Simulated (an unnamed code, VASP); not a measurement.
# WC (Qusongite) in two plane-wave programs, part 2 of 2

Wanted: the spread between two codes on one cell, functional and k mesh. The cell is taken from a series of runs on this material, whose earlier steps may have relaxed, scaled, displaced or heated it; both programs get it as it stands.

VASP 6.6.1 and the unnamed code.

So far: The structure; the unnamed code: zone-centre phonons, PBE.

## (3) VASP: zone-centre phonons, PBE

Level of this step: PBE; plane waves and PAW (W, C) (VASP).

The same cell, functional, mesh and smearing now go to VASP, with its own data sets.

Lines of VASP's logs that name or quote its potential files are left out.

File INCAR:

```
SYSTEM = WC
PREC = Accurate
ENCUT = 600
EDIFF = 1E-08
NELM = 120
ISMEAR = 1
SIGMA = 0.2
LREAL = .FALSE.
ALGO = Normal
GGA = PE
NBANDS = 11
LASPH = .TRUE.
LORBIT = 11
LWAVE = .FALSE.
LCHARG = .FALSE.
ISIF = 2
IBRION = 8
GGA_COMPAT = .FALSE.
```

File POSCAR:

```
WC
1.0
    2.9218771995      0.0000000000      0.0000000000
   -1.4609385998      2.5304198815      0.0000000000
    0.0000000000      0.0000000000      2.8478469372
W C
1 1
Direct
    0.0000000000      0.0000000000      0.0000000000
    0.6666666667      0.3333333333      0.5000000000
```

File KPOINTS:

```
Automatic mesh
0
Gamma
9 9 8
0 0 0
```

The projector-augmented-wave data sets are W and C (PBE family, release 64).

On the command line:

```bash
> mpirun -np 1 vasp_std
```

Numbers of over 12 decimals in the logs are rounded to 6 here.

Log:

```text
[banner, memory and clock lines left out]
running    1 mpi-ranks, on    1 nodes
 distrk:  each k-point on    1 cores,    1 groups
 distr:  one band on    1 cores,    1 groups

 POSCAR found type information on POSCAR W C
 POSCAR found :  2 types and       2 ions
 LDA part: xc-table for (Slater+PW92), standard interpolation
 POSCAR, INCAR and KPOINTS ok, starting setup
 FFT: planning ... GRIDC
 FFT: planning ... GRID_SOFT
 FFT: planning ... GRID
 WAVECAR not read
 entering main loop
       N       E                     dE             d eps       ncg     rms          rms(c)
DAV:   1     0.286911780425E+02    0.28691E+02   -0.52967E+03  1320   0.918E+02
DAV:   2    -0.234818784480E+02   -0.52173E+02   -0.49697E+02  1486   0.212E+02
DAV:   3    -0.256870612223E+02   -0.22052E+01   -0.21785E+01  1631   0.364E+01
DAV:   4    -0.257033947717E+02   -0.16334E-01   -0.16328E-01  1460   0.363E+00
DAV:   5    -0.257034604526E+02   -0.65681E-04   -0.65679E-04  1614   0.235E-01    0.329E+01
DAV:   6    -0.226443457647E+02    0.30591E+01   -0.14163E+01  1588   0.229E+01    0.104E+01
DAV:   7    -0.225683947145E+02    0.75951E-01   -0.71817E-01  1341   0.655E+00    0.802E+00
DAV:   8    -0.225303982097E+02    0.37997E-01   -0.11861E-01  1461   0.261E+00    0.221E+00
DAV:   9    -0.225235941044E+02    0.68041E-02   -0.17185E-02  1419   0.842E-01    0.101E-01
DAV:  10    -0.225235600972E+02    0.34007E-04   -0.97402E-04  1517   0.272E-01    0.184E-01
DAV:  11    -0.225235467366E+02    0.13361E-04   -0.11061E-04  1665   0.725E-02    0.763E-03
DAV:  12    -0.225235431228E+02    0.36138E-05   -0.64593E-06  1493   0.176E-02    0.157E-02
DAV:  13    -0.225235432202E+02   -0.97321E-07   -0.63785E-07  1611   0.730E-03    0.877E-04
DAV:  14    -0.225235432169E+02    0.32763E-08   -0.17469E-08  1262   0.117E-03
   1 F= -.22523543E+02 E0= -.22523311E+02  d E =-.695991E-03
 Linear response reoptimize wavefunctions to high precision
DAV:   1    -0.225235432426E+02   -0.25706E-07   -0.85346E-09  1516   0.677E-04
DAV:   2    -0.225235432426E+02   -0.16144E-10   -0.24054E-10   714   0.168E-04
 Linear response DOF=           4
 Linear response progress:
  Degree of freedom:   1/  4
       N       E                     dE             d eps       ncg     rms          rms(c)
RMM:   1    -0.109185719115E+00   -0.10919E+00   -0.88700E-02  8890   0.191E+00
RMM:   2    -0.106296681157E+00    0.28890E-02   -0.18617E-03  6876   0.347E-01    0.203E-01
RMM:   3    -0.105351657177E+00    0.94502E-03   -0.29811E-04  7177   0.111E-01    0.119E-01
RMM:   4    -0.104900327278E+00    0.45133E-03   -0.50622E-04  7152   0.141E-01    0.181E-02
RMM:   5    -0.104921944337E+00   -0.21617E-04   -0.31117E-06  7428   0.163E-02    0.350E-03
RMM:   6    -0.104922432295E+00   -0.48796E-06   -0.16145E-07  7392   0.238E-03    0.130E-03
RMM:   7    -0.104921760497E+00    0.67180E-06   -0.82216E-09  7340   0.100E-03    0.122E-04
RMM:   8    -0.104920709827E+00    0.10507E-05   -0.41584E-08  7568   0.195E-04    0.200E-05
RMM:   9    -0.104920698980E+00    0.10847E-07    0.19281E-08  7743   0.297E-05    0.669E-06
RMM:  10    -0.104920706316E+00   -0.73359E-08   -0.12966E-09  7808   0.101E-05    0.462E-06
 first order change of Fermi-energy  -0.88098E-04
 force on displaced ion       1 direction 1 : -15.293   0.004   0.000
 Linear response progress:
  Degree of freedom:   2/  4
       N       E                     dE             d eps       ncg     rms          rms(c)
RMM:   1    -0.113689221797E+00   -0.11369E+00   -0.95008E-02  3673   0.196E+00
RMM:   2    -0.109981690379E+00    0.37075E-02   -0.22769E-03  2701   0.397E-01    0.168E-01
RMM:   3    -0.109386899248E+00    0.59479E-03   -0.20375E-04  2812   0.997E-02    0.942E-02
RMM:   4    -0.109313164207E+00    0.73735E-04   -0.35393E-04  2775   0.126E-01    0.135E-02
RMM:   5    -0.109332883821E+00   -0.19720E-04   -0.25505E-06  2909   0.131E-02    0.423E-03
RMM:   6    -0.109347042090E+00   -0.14158E-04   -0.42611E-08  2908   0.230E-03    0.997E-04
RMM:   7    -0.109347876678E+00   -0.83459E-06   -0.51018E-09  2821   0.726E-04    0.243E-04
RMM:   8    -0.109347524254E+00    0.35242E-06   -0.18033E-09  2950   0.203E-04    0.790E-05
RMM:   9    -0.109346902315E+00    0.62194E-06    0.60102E-10  3000   0.684E-05    0.640E-06
RMM:  10    -0.109346877267E+00    0.25048E-07    0.11294E-09  3056   0.107E-05    0.264E-06
RMM:  11    -0.109346883420E+00   -0.61531E-08   -0.25985E-09  2611   0.277E-06    0.259E-07
 first order change of Fermi-energy  -0.82773E-03
 force on displaced ion       1 direction 3 :   0.000  -0.000 -13.787
 Linear response progress:
  Degree of freedom:   3/  4
       N       E                     dE             d eps       ncg     rms          rms(c)
RMM:   1    -0.118329931979E+00   -0.11833E+00    0.45126E-02 10404   0.207E+00
RMM:   2    -0.115904505305E+00    0.24254E-02   -0.21687E-03  6995   0.433E-01    0.203E-01
RMM:   3    -0.116257760455E+00   -0.35326E-03   -0.40881E-04  6633   0.138E-01    0.108E-01
RMM:   4    -0.117060457926E+00   -0.80270E-03   -0.30256E-04  6596   0.114E-01    0.247E-02
RMM:   5    -0.117023242309E+00    0.37216E-04   -0.51977E-06  7252   0.213E-02    0.129E-03
RMM:   6    -0.117038788595E+00   -0.15546E-04   -0.20245E-07  7311   0.264E-03    0.449E-04
RMM:   7    -0.117035090609E+00    0.36980E-05   -0.77476E-09  7330   0.486E-04    0.105E-04
RMM:   8    -0.117035092904E+00   -0.22951E-08    0.52771E-10  7545   0.885E-05    0.285E-05
 first order change of Fermi-energy  -0.14961E-04
 force on displaced ion       2 direction 1 : -15.292   0.003   0.000
 Linear response progress:
  Degree of freedom:   4/  4
       N       E                     dE             d eps       ncg     rms          rms(c)
RMM:   1    -0.121724270405E+00   -0.12172E+00    0.61484E-02  4051   0.215E+00
RMM:   2    -0.120270564369E+00    0.14537E-02   -0.23613E-03  2776   0.455E-01    0.183E-01
RMM:   3    -0.120504929324E+00   -0.23436E-03   -0.74671E-04  2620   0.178E-01    0.895E-02
RMM:   4    -0.121457287479E+00   -0.95236E-03   -0.54440E-04  2674   0.139E-01    0.219E-02
RMM:   5    -0.121446377171E+00    0.10910E-04   -0.10906E-05  2826   0.244E-02    0.299E-03
RMM:   6    -0.121483497850E+00   -0.37121E-04   -0.10148E-06  2762   0.575E-03    0.569E-04
RMM:   7    -0.121483271824E+00    0.22603E-06   -0.56403E-08  2894   0.100E-03    0.207E-04
RMM:   8    -0.121482214239E+00    0.10576E-05   -0.12381E-08  2892   0.143E-04    0.531E-05
RMM:   9    -0.121482017012E+00    0.19723E-06   -0.40451E-09  2942   0.544E-05    0.156E-05
RMM:  10    -0.121481944458E+00    0.72554E-07   -0.20918E-09  2996   0.180E-05    0.126E-06
RMM:  11    -0.121481940871E+00    0.35874E-08    0.84990E-10  2676   0.388E-06    0.801E-07
 first order change of Fermi-energy   0.53239E-03
 force on displaced ion       2 direction 3 :   0.000  -0.000 -13.783
 Linear response finished
```

OUTCAR, selected parts (step 3):

```text
ion  position               nearest neighbor table
   1  0.000  0.000  0.000-   2 2.21   2 2.21   2 2.21   2 2.21   2 2.21   2 2.21
   2  0.667  0.333  0.500-   1 2.21   1 2.21   1 2.21   1 2.21   1 2.21   1 2.21

  LATTYP: Found a hexagonal cell.
 ALAT       =     2.9218771995
 C/A-ratio  =     0.9746634587

 Subroutine GETGRP returns: Found 12 space group operations
 (whereof 12 operations were pure point group operations)

The static configuration has the point symmetry D_3h.

 Found     60 irreducible k-points:

   k-points           NKPTS =     60   k-points in BZ     NKDIM =     60   number of bands    NBANDS=     11

   dimension x,y,z NGX =    24 NGY =   24 NGZ =   24
   dimension x,y,z NGXF=    48 NGYF=   48 NGZF=   48

   ENCUT  =  600.0 eV  44.10 Ry    6.64 a.u.   5.84  5.84  5.69*2*pi/ulx,y,z

   NELECT =      10.0000    total number of electrons

 k-points in reciprocal lattice and weights: Automatic mesh
   0.00000000  0.00000000  0.00000000       0.002
   0.11111111  0.00000000  0.00000000       0.009
   0.22222222  0.00000000  0.00000000       0.009
   0.33333333  0.00000000  0.00000000       0.009
   0.44444444  0.00000000  0.00000000       0.009
   0.11111111  0.11111111  0.00000000       0.009
   0.22222222  0.11111111  0.00000000       0.019
   0.33333333  0.11111111  0.00000000       0.019
   0.44444444  0.11111111  0.00000000       0.009
[...]
0.33333333  0.22222222  0.50000000       0.019
   0.33333333  0.33333333  0.50000000       0.003

 average (electrostatic) potential at core
       1 -37.5315       2 -46.3180

  Total       -0.1498193     -0.1498193     -0.1841321      0.0000000      0.0000000     -0.0000000
  in kB      -11.4000623    -11.4000623    -14.0109916      0.0000000      0.0000000     -0.0000000
  external PRESSURE =     -12.2703721 kB  Pullay stress =       0.0000000 kB

  energy-cutoff  :      600.00
  volume of cell :       21.06
      direct lattice vectors                 reciprocal lattice vectors
     2.921877199  0.000000000  0.000000000     0.342245732  0.197595665  0.000000000
    -1.460938600  2.530419881  0.000000000     0.000000000  0.395191331  0.000000000
     0.000000000  0.000000000  2.847846937     0.000000000  0.000000000  0.351142467

 POSITION                                       TOTAL-FORCE (eV/Angst)
 -----------------------------------------------------------------------------------
      0.00000      0.00000      0.00000        -0.000000      0.000000      0.000000
      1.46094      0.84347      1.42392         0.000000     -0.000000      0.000000
 -----------------------------------------------------------------------------------
    total drift:                               -0.000000      0.000000      0.000000

 Eigenvectors and eigenvalues of the dynamical matrix
 ----------------------------------------------------

   1 f  =   18.206694 THz   114.396030 2PiTHz  607.309927 cm-1    75.296801 meV
             X         Y         Z           dx          dy          dz
      0.000000  0.000000  0.000000     0.184491   -0.165207    0.000000
      1.460939  0.843473  1.423923    -0.721764    0.646318    0.000000

   2 f  =   18.206694 THz   114.396030 2PiTHz  607.309927 cm-1    75.296801 meV
             X         Y         Z           dx          dy          dz
      0.000000  0.000000  0.000000     0.165207    0.184491   -0.000000
      1.460939  0.843473  1.423923    -0.646318   -0.721764   -0.000000

   3 f  =   17.285479 THz   108.607870 2PiTHz  576.581531 cm-1    71.486967 meV
             X         Y         Z           dx          dy          dz
      0.000000  0.000000  0.000000     0.000000    0.000000   -0.247670
      1.460939  0.843473  1.423923    -0.000000   -0.000000    0.968844

   4 f/i=    0.000234 THz     0.001473 2PiTHz    0.007820 cm-1     0.000969 meV
             X         Y         Z           dx          dy          dz
      0.000000  0.000000  0.000000     0.018106    0.968680    0.000000
      1.460939  0.843473  1.423923     0.004628    0.247606    0.000000

   5 f/i=    0.000234 THz     0.001473 2PiTHz    0.007820 cm-1     0.000969 meV
             X         Y         Z           dx          dy          dz
      0.000000  0.000000  0.000000    -0.968680    0.018106    0.000000
      1.460939  0.843473  1.423923    -0.247606    0.004628    0.000000

   6 f/i=    0.000596 THz     0.003746 2PiTHz    0.019884 cm-1     0.002465 meV
             X         Y         Z           dx          dy          dz
      0.000000  0.000000  0.000000    -0.000000    0.000000   -0.968844
      1.460939  0.843473  1.423923    -0.000000    0.000000   -0.247670

 ELASTIC MODULI CONTR FROM IONIC RELAXATION (kBar)
 Direction    XX          YY          ZZ          XY          YZ          ZX
 --------------------------------------------------------------------------------
 XX        -117.1610    117.1610     -0.0000      0.0000      0.0000     -0.0000
 YY         117.1610   -117.1610      0.0000      0.0000      0.0000      0.0000
 ZZ          -0.0000      0.0000     -0.0000     -0.0000      0.0000     -0.0000
 XY           0.0000      0.0000     -0.0000   -117.1610      0.0000     -0.0000
 YZ           0.0000      0.0000      0.0000      0.0000      0.0000      0.0000
 ZX          -0.0000      0.0000     -0.0000     -0.0000      0.0000     -0.0000
 --------------------------------------------------------------------------------
```

The k-mesh is coarse for a metal.

## (4) Differences

Known differences besides the potentials themselves: VASP's run holds the zone centre alone; the data sets hold 18 valence electrons in the unnamed code (on its PAW soft_1 files) and 10 in VASP; the cutoff is 420 eV in the unnamed code and 600 eV in VASP. Total energies have different zeros and are not compared.

The two programs side by side:

```csv
quantity,unnamed code,VASP,difference
optical mode 1 (cm⁻¹),570.3,576.6,-1.09 %
optical mode 2 to 3 (cm⁻¹),601.6,607.3,-0.94 %
```

Modes are paired by rising frequency, not by their patterns, so a pair may set unlike modes beside each other; they are those without the splitting of longitudinal modes.

## (5) Outcome

* r.m.s. difference of the optical zone-centre modes, each program's sorted by frequency (zone-centre phonons, PBE): 5.9 cm⁻¹
* difference in optical mode 1 (zone-centre phonons, PBE): -1.1 %

In words: The r.m.s. difference of the optical zone-centre modes, each program's sorted by frequency is 5.9 cm⁻¹ (zone-centre phonons, PBE). The data sets hold unlike numbers of valence electrons (18 in the unnamed code and 10 in VASP), so part of the differences may come from the potentials. Among the rows given in per cent, the largest difference of the zone-centre phonons, PBE pair is in optical mode 1, -1.1 %. Such differences can come from data sets, numerical settings and the points named under the comparisons, not from the functional's error against experiment.

[Lines on the potential files, build, host, timing and source positions are cut from VASP's logs without a mark.]

[Logs are printed without paths, hosts, clocks, repeated set-up lines and the standing remarks that a program may print on its own settings, such as how far it seeks lower states.]

[Hosts, paths, dates, database ids (printed as entryN), source tags and the programs' standing remarks are cut or masked in the printed files.]

[VASP runs that did not converge can be left out without a line of their own.]
